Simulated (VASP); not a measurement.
# InAg3 (P-6m2) in VASP: a series of runs

One crystal, InAg3, is run at these levels: PBEsol; tasks: single point.

Program: VASP 6.6.1. These are calculated values, not measurements. Logs are shortened: lines on timing, memory, paths and dates and some standing lists are left out, and cuts for length are marked.

## 1. Starting point

The structure is hexagonal, space group P-6m2 (No. 187). Conventional cell: a = 3.086 Å, b = 3.086 Å, c = 9.473 Å, α = 90.00°, β = 90.00°, γ = 120.00°. In (site symmetry -6m2) is surrounded by 6 Ag at 2.99 Å and 6 In at 3.09 Å. Ag (site symmetry 3m) has 9 Ag at 2.94 to 3.09 Å and 3 In at 2.99 Å as nearest neighbours. Ag (site symmetry -6m2) has 12 Ag at 2.94 to 3.09 Å as nearest neighbours.

The cell comes from a database or a generator and needn't be the stable form of this composition.

## 2. Single point, PBEsol (volume scaled by 0.94)

The input, INCAR:

```
PREC = Accurate ; ENCUT = 520
EDIFF = 1E-6 ; ISMEAR = -1
SIGMA = 0.05 ; LREAL = False
LASPH = True ; NELM = 100
ALGO = Normal ; ISIF = 2
LWAVE = False ; LCHARG = False
GGA = PS ; NBANDS = 31
```

The input, KPOINTS:

```
Automatic mesh
0
Gamma
  10 10 3
```

The input, POSCAR:

```
InAg3
1.0
    3.0225284084      0.0000000000      0.0000000000
   -1.5112642042      2.6175863853      0.0000000000
    0.0000000000      0.0000000000      9.2798729207
In Ag
1 3
Direct
    0.0000000000      0.0000000000      0.0000000000
    0.3333333333      0.6666666667      0.7468050000
    0.3333333333      0.6666666667      0.2531950000
    0.0000000000      0.0000000000      0.5000000000
```

Potentials or basis: VASP PAW PBE potentials, release 64 (In_d, Ag).

The run is started by

```console
$ cat potpaw_PBE.64/In_d/POTCAR potpaw_PBE.64/Ag/POTCAR > POTCAR
$ mpirun -np 1 vasp_std > vasp.out
```

OUTCAR:

```text
PREC = Accurate
   ENCUT = 520
   EDIFF = 1E-6
   ISMEAR = -1
   LREAL = False
   LASPH = True
   NELM = 100
   ISIF = 2
   GGA = PS

 ion  position               nearest neighbor table
   1  0.000  0.000  0.000-   2 2.93   3 2.93   2 2.93   3 2.93   2 2.93   3 2.93
   2  0.333  0.667  0.747-   4 2.88   4 2.88   4 2.88   1 2.93   1 2.93   1 2.93
   3  0.333  0.667  0.253-   4 2.88   4 2.88   4 2.88   1 2.93   1 2.93   1 2.93
   4  0.000  0.000  0.500-   2 2.88   3 2.88   2 2.88   3 2.88   2 2.88   3 2.88

  LATTYP: Found a hexagonal cell.
 ALAT       =     3.0225284084
 C/A-ratio  =     3.0702351366

  Lattice vectors:

 A1 = (   3.0225284084,   0.0000000000,   0.0000000000)
 A2 = (  -1.5112642042,   2.6175863853,   0.0000000000)
 A3 = (   0.0000000000,   0.0000000000,   9.2798729207)

Analysis of symmetry for initial positions (statically):
=====================================================================
 Subroutine PRICEL returns:
 Original cell was already a primitive cell.

 Routine SETGRP: Setting up the symmetry group for a
 hexagonal supercell.

 Subroutine GETGRP returns: Found 12 space group operations
 (whereof 12 operations were pure point group operations)
 out of a pool of 24 trial point group operations.

The static configuration has the point symmetry D_3h.

Analysis of symmetry for dynamics (positions and initial velocities):
=====================================================================
 Subroutine PRICEL returns:
 Original cell was already a primitive cell.

 Routine SETGRP: Setting up the symmetry group for a
 hexagonal supercell.

 Subroutine GETGRP returns: Found 12 space group operations
 (whereof 12 operations were pure point group operations)
 out of a pool of 24 trial point group operations.

The dynamic configuration has the point symmetry D_3h.

 Subroutine INISYM returns: Found 12 space group operations
 (whereof 12 operations are pure point group operations),
 and found     1 'primitive' translations

----------------------------------------------------------------------------------------

                                     Primitive cell

  volume of cell :      73.4198

  direct lattice vectors                    reciprocal lattice vectors
     3.022528408  0.000000000  0.000000000     0.330848834  0.191015663  0.000000000
    -1.511264204  2.617586385  0.000000000     0.000000000  0.382031327  0.000000000
     0.000000000  0.000000000  9.279872921     0.000000000  0.000000000  0.107760096

  length of vectors
     3.022528408  3.022528408  9.279872921     0.382031327  0.382031327  0.107760096

  position of ions in fractional coordinates (direct lattice)
     0.000000000  0.000000000  0.000000000
     0.333333333  0.666666667  0.746805000
     0.333333333  0.666666667  0.253195000
     0.000000000  0.000000000  0.500000000

  ion indices of the primitive-cell ions
   primitive index   ion index
                 1           1
                 2           2
                 3           3
                 4           4

----------------------------------------------------------------------------------------

 KPOINTS: Automatic mesh

Automatic generation of k-mesh.
 Grid dimensions read from file:
 generate k-points for:   10   10    3

 Generating k-lattice:

  Cartesian coordinates                     Fractional coordinates (reciprocal lattice)
     0.033084883  0.019101566  0.000000000     0.100000000  0.000000000  0.000000000
     0.000000000  0.038203133  0.000000000     0.000000000  0.100000000  0.000000000
     0.000000000  0.000000000  0.035920032     0.000000000  0.000000000  0.333333333

  Length of vectors
     0.038203133  0.038203133  0.035920032

  Shift w.r.t. Gamma in fractional coordinates (k-lattice)
     0.000000000  0.000000000  0.000000000

 Subroutine IBZKPT returns following result:
 ===========================================

 Found     28 irreducible k-points:

 Following reciprocal coordinates:
            Coordinates               Weight
  0.000000  0.000000  0.000000      1.000000
  0.100000 -0.000000  0.000000      6.000000
  0.200000 -0.000000  0.000000      6.000000
  0.300000 -0.000000  0.000000      6.000000
  0.400000 -0.000000  0.000000      6.000000
  0.500000 -0.000000  0.000000      3.000000
[... 16 lines left out ...]
  0.300000  0.100000  0.333333     24.000000
  0.400000  0.100000  0.333333     24.000000
 [... further k-points ...]
   k-points           NKPTS =     28   k-points in BZ     NKDIM =     28   number of bands    NBANDS=     31
   number of dos      NEDOS =    301   number of ions     NIONS =      4
   total plane-waves  NPLWV =  40320
   dimension x,y,z NGX =    24 NGY =   24 NGZ =   70
   dimension x,y,z NGXF=    48 NGYF=   48 NGZF=  140
   ions per type =               1   3
   NGX,Y,Z   is equivalent  to a cutoff of  13.20, 13.20, 12.54 a.u.
   NGXF,Y,Z  is equivalent  to a cutoff of  26.40, 26.40, 25.08 a.u.
 SYSTEM =  unknown system
   PREC   = accura    normal or accurate (medium, high low for compatibility)
   ISTART =      0    job   : 0-new  1-cont  2-samecut
   ICHARG =      2    charge: 1-file 2-atom 10-const
   ISPIN  =      1    spin polarized calculation?
   LNONCOLLINEAR =      F non collinear calculations
   LSORBIT =      F    spin-orbit coupling
   LASPH  =      T    aspherical Exc in radial PAW
   ENCUT  =  520.0 eV  38.22 Ry    6.18 a.u.   5.62  5.62 17.25*2*pi/ulx,y,z
   NELM   =    100;   NELMIN=  2; NELMDL= -5     # of ELM steps
   EDIFF  = 0.1E-05   stopping-criterion for ELM
   LREAL  =      F    real-space projection
   EDIFFG = 0.1E-04   stopping-criterion for IOM
   NSW    =      0    number of steps for IOM
   IBRION =     -1    ionic relax: 0-MD 1-quasi-New 2-CG
   NFREE  =      0    steps in history (QN), initial steepest desc. (CG)
   ISIF   =      2    stress and relaxation
   ISYM   =      2    0-nonsym 1-usesym 2-fastsym
   POTIM  = 0.5000    time-step for ionic-motion
   TEBEG  =    0.0;   TEEND  =   0.0 temperature during run
   PSTRESS=    0.0 pullay stress
   NELECT =      46.0000    total number of electrons
   NUPDOWN=      -1.0000    fix difference up-down
   EMIN   =  10.00;   EMAX   =-10.00  energy-range for DOS
   EFERMI =   0.00;   METHOD = LEGACY
   ISMEAR =    -1;   SIGMA  =   0.05  broadening in eV -4-tet -1-fermi 0-gaus
   EFERMI_NEDOS =   21; number of points for ismear=-14 and -15
   IALGO  =     38    algorithm
   IMIX   =      4    mixing-type and parameters
     AMIX     =   0.40;   BMIX     =  1.00
     AMIX_MAG =   1.60;   BMIX_MAG =  1.00
  volume/ion in A,a.u.               =      18.35       123.87
  Fermi-wavevector in a.u.,A,eV,Ry     =   1.400844  2.647210 26.699564  1.962363
  Thomas-Fermi vector in A             =   2.523764
   LORBIT       =      0    0 simple, 1 ext, 2 COOP (PROOUT), +10 PAW based schemes
   GGA     = PS    functional components
   LHFCALC =     F    Hartree Fock is set to
   AEXX    =    0.0000 exact exchange contribution
   IVDW    =     0    specifies the selected vdW correction
   LEPSILON=     F    determine dielectric tensor
   LRPA    =     F    only Hartree local field effects (RPA)
 non-spin polarized calculation
  energy-cutoff  :      520.00
  volume of cell :       73.42
 maximum number of plane-waves:      2008
 NGX is ok and might be reduce to    24
   NGX = 11   NGY = 11   NGZ = 35

 number of electron      45.9999993 magnetization

 Free energy of the ion-electron system (eV)
  ---------------------------------------------------
  ext. energy  EPLUGINS =         0.00000000
  ---------------------------------------------------
  free energy    TOTEN  =       -12.80871264 eV

  energy without entropy =      -12.80199288  energy(sigma->0) =      -12.80535276

 E-fermi :   8.6517     XC(G=0): -12.0494

 val. band max:        8.6298348215   @ k =   0.2000   0.1000   0.3333
 cond. band min:       8.8141824974   @ k =   0.4000  -0.0000   0.0000
 fundamental gap:      0.1843476760
 Fermi energy:         8.6517489482

 k-point     1 :       0.0000    0.0000    0.0000
  band No.  band energies     occupation
      1      -6.5530      2.00000
      2      -6.4535      2.00000
      3      -6.4535      2.00000
      4      -6.0135      2.00000
      5      -6.0135      2.00000
      6      -1.4657      2.00000
[... 23 lines left out ...]
     30      21.0821      0.00000
     31      22.9571      0.00000

 k-point     2 :       0.1000   -0.0000    0.0000
  band No.  band energies     occupation
      1      -6.5234      2.00000
      2      -6.4564      2.00000
      3      -6.3970      2.00000
      4      -6.0598      2.00000
      5      -6.0226      2.00000
      6      -1.2503      2.00000
[... 23 lines left out ...]
     30      20.8173      0.00000
     31      22.0764      0.00000

 k-point     3 :       0.2000   -0.0000    0.0000
  band No.  band energies     occupation
      1      -6.5799      2.00000
      2      -6.3371      2.00000
      3      -6.2461      2.00000
      4      -6.1765      2.00000
      5      -6.0462      2.00000
      6      -0.5985      2.00000
[... 23 lines left out ...]
     30      19.6317      0.00000
     31      19.6834      0.00000

 k-point     4 :       0.3000   -0.0000    0.0000
  band No.  band energies     occupation
      1      -6.6763      2.00000
      2      -6.3129      2.00000
      3      -6.1771      2.00000
      4      -6.0752      2.00000
      5      -6.0530      2.00000
      6       0.4710      2.00000
[... 23 lines left out ...]
     30      19.8387      0.00000
     31      20.0277      0.00000

 k-point     5 :       0.4000   -0.0000    0.0000
  band No.  band energies     occupation
      1      -6.7559      2.00000
      2      -6.4177      2.00000
      3      -6.0985      2.00000
      4      -6.0566      2.00000
      5      -5.8912      2.00000
      6       1.7554      2.00000
[... 23 lines left out ...]
     30      17.9579      0.00000
     31      18.2357      0.00000
[... 542 lines left out ...]
     30      20.3965      0.00000
     31      21.7817      0.00000

 k-point    22 :       0.2000    0.1000    0.3333
  band No.  band energies     occupation
      1      -6.5764      2.00000
      2      -6.3298      2.00000
      3      -6.2560      2.00000
      4      -6.0916      2.00000
      5      -6.0764      2.00000
      6       0.0643      2.00000
[... 23 lines left out ...]
     30      18.9008      0.00000
     31      19.0423      0.00000

 k-point    23 :       0.3000    0.1000    0.3333
  band No.  band energies     occupation
      1      -6.6604      2.00000
      2      -6.3673      2.00000
      3      -6.1608      2.00000
      4      -6.1109      2.00000
      5      -5.9535      2.00000
      6       1.2665      2.00000
[... 23 lines left out ...]
     30      17.6546      0.00000
     31      17.8315      0.00000

 k-point    24 :       0.4000    0.1000    0.3333
  band No.  band energies     occupation
      1      -6.7130      2.00000
      2      -6.4333      2.00000
      3      -6.1323      2.00000
      4      -6.0374      2.00000
      5      -5.8891      2.00000
      6       2.3175      2.00000
[... 23 lines left out ...]
     30      17.0070      0.00000
     31      17.3723      0.00000

 [... further k-points ...]
[... 5 lines left out ...]
  --------------------------------------------------------------------------------------
  -------------------------------------------------------------------------------------
  Total       -0.6320821     -0.6320821     -0.4778434     -0.0000000      0.0000000      0.0000000
  in kB      -13.7933770    -13.7933770    -10.4275608     -0.0000000      0.0000000      0.0000000
  external PRESSURE =     -12.6714382 kB  Pullay stress =       0.0000000 kB

 VOLUME and BASIS-vectors are now :
 -----------------------------------------------------------------------------
  energy-cutoff  :      520.00
  volume of cell :       73.42
      direct lattice vectors                 reciprocal lattice vectors
     3.022528408  0.000000000  0.000000000     0.330848834  0.191015663  0.000000000
    -1.511264204  2.617586385  0.000000000     0.000000000  0.382031327  0.000000000
     0.000000000  0.000000000  9.279872921     0.000000000  0.000000000  0.107760096

 POSITION                                       TOTAL-FORCE (eV/Angst)
 -----------------------------------------------------------------------------------
      0.00000      0.00000      0.00000         0.000000     -0.000000      0.000000
     -0.00000      1.74506      6.93026         0.000000      0.000000     -0.176501
     -0.00000      1.74506      2.34962        -0.000000     -0.000000      0.176501
      0.00000      0.00000      4.63994        -0.000000     -0.000000      0.000000
 -----------------------------------------------------------------------------------
    total drift:                                0.000000     -0.000000     -0.000000

  FREE ENERGIE OF THE ION-ELECTRON SYSTEM (eV)
  ---------------------------------------------------
  free  energy   TOTEN  =       -12.8087126398 eV

  energy  without entropy=      -12.8019928796  energy(sigma->0) =      -12.80535276
```

Wall time 40 s (1 thread of Intel Xeon Platinum 8488C (Sapphire Rapids), shared host); peak memory 0.22 GiB.

What came out:

```yaml
Free_energy: -12.8087 eV
Pressure: -1.3 GPa
Largest_force: 0.177 eV/Å
Band_gap_on_the_k_mesh: none (metal or under the smearing width)
```

Forces on the atoms (eV/Å):
```
In   0.000  0.000  0.000
Ag   0.000  0.000 -0.177
Ag   0.000  0.000  0.177
Ag   0.000  0.000  0.000
```

Stress tensor (GPa, compression positive):
```
-1.38  0.00  0.00
 0.00 -1.38  0.00
 0.00  0.00 -1.04
```

Caveat: the PAW data sets were made with another functional, which shifts forces and pressure a little.

## 3. Single point, PBEsol (volume scaled by 0.96)

The input, INCAR:

```
SYSTEM = InAg3
  PREC = Accurate
  ENCUT = 520
  EDIFF = 1E-6
  ISMEAR = -1
  SIGMA = 0.05
  LREAL = .False.
  LASPH = .True.
  NELM = 80
  ALGO = Fast
  ISIF = 2
  LWAVE = .False.
  LCHARG = .False.
  GGA = PS
  NBANDS = 31
```

The input, KPOINTS:

```
regular mesh
0
Gamma
  10 10 3
  0 0 0
```

The input, POSCAR:

```
InAg3
1.0
    3.0438145210      0.0000000000      0.0000000000
   -1.5219072606      2.6360206996      0.0000000000
    0.0000000000      0.0000000000      9.3452262916
In Ag
1 3
Direct
    0.0000000000      0.0000000000      0.0000000000
    0.3333333333      0.6666666667      0.7468050000
    0.3333333333      0.6666666667      0.2531950000
    0.0000000000      0.0000000000      0.5000000000
```

Potentials or basis: VASP PAW PBE potentials, release 64 (In_d, Ag).

The run is started by

```console
$ cat potpaw_PBE.64/In_d/POTCAR potpaw_PBE.64/Ag/POTCAR > POTCAR
$ mpirun -np 1 vasp_std > vasp.out
```

Run time: 59 s. Hardware: 1 thread of Intel Xeon Platinum 8488C (Sapphire Rapids), shared host; peak memory 0.22 GiB.

It converged, with:

* Free energy: -12.7883 eV
* Pressure: -3.0 GPa
* Largest force: 0.179 eV/Å
* Band gap on the k mesh: none (metal or under the smearing width)

Forces on the atoms (eV/Å):
```
In   0.000  0.000  0.000
Ag   0.000  0.000 -0.179
Ag   0.000  0.000  0.179
Ag   0.000  0.000  0.000
```

Stress tensor (GPa, compression positive):
```
-3.07  0.00  0.00
 0.00 -3.07  0.00
 0.00  0.00 -2.95
```

Levels at points of the mesh, in eV from the Fermi level:
```csv
k point,band 21,band 22,band 23,band 24,band 25,band 26
"(0.00, 0.00, 0.00)",-3.73,-3.24,-3.24,-1.08,1.90,10.05
"(0.50, 0.00, 0.00)",-2.53,-2.20,-0.26,0.44,1.84,2.40
```

Caveat: the PAW data sets were made with another functional, which shifts forces and pressure a little.

## 4. Single point, PBEsol (volume scaled by 0.98)

The input, INCAR:

```
SYSTEM = InAg3
PREC = Accurate ; ENCUT = 520
EDIFF = 1E-6 ; ISMEAR = -1
SIGMA = 0.05 ; LREAL = .FALSE.
LASPH = .TRUE. ; NELM = 100
ALGO = Fast ; ISIF = 2
LWAVE = .FALSE. ; LCHARG = .FALSE.
GGA = PS ; NBANDS = 31
```

The input, KPOINTS:

```
Automatic mesh
0
G
  10 10 3
  0 0 0
```

The input, POSCAR:

```
InAg3
1.0
    3.0648070087      0.0000000000      0.0000000000
   -1.5324035044      2.6542007272      0.0000000000
    0.0000000000      0.0000000000      9.4096781648
In Ag
1 3
Direct
    0.0000000000      0.0000000000      0.0000000000
    0.3333333333      0.6666666667      0.7468050000
    0.3333333333      0.6666666667      0.2531950000
    0.0000000000      0.0000000000      0.5000000000
```

The run is started by

```console
$ cat potpaw_PBE.64/In_d/POTCAR potpaw_PBE.64/Ag/POTCAR > POTCAR
$ mpirun -np 1 vasp_std > vasp.out
```

It took 58 s on 1 thread of Intel Xeon Platinum 8488C (Sapphire Rapids), shared host; peak memory 0.22 GiB.

Results (log left out):

```
Free energy            : -12.7517 eV
Pressure               : -4.6 GPa
Largest force          : 0.182 eV/Å
Band gap on the k mesh : none (metal or under the smearing width)
```

Forces on the atoms (eV/Å):
```
In   0.000  0.000  0.000
Ag   0.000  0.000 -0.182
Ag   0.000  0.000  0.182
Ag   0.000  0.000  0.000
```

Levels at points of the mesh, in eV from the Fermi level:
```csv
k point,band 21,band 22,band 23,band 24,band 25,band 26
"(0.00, 0.00, 0.00)",-3.68,-3.22,-3.22,-1.01,1.85,9.91
"(0.50, 0.00, 0.00)",-2.51,-2.17,-0.21,0.46,1.79,2.35
```

Caveat: the PAW data sets were made with another functional, which shifts forces and pressure a little.

(Part 1 of 2 ends here.)
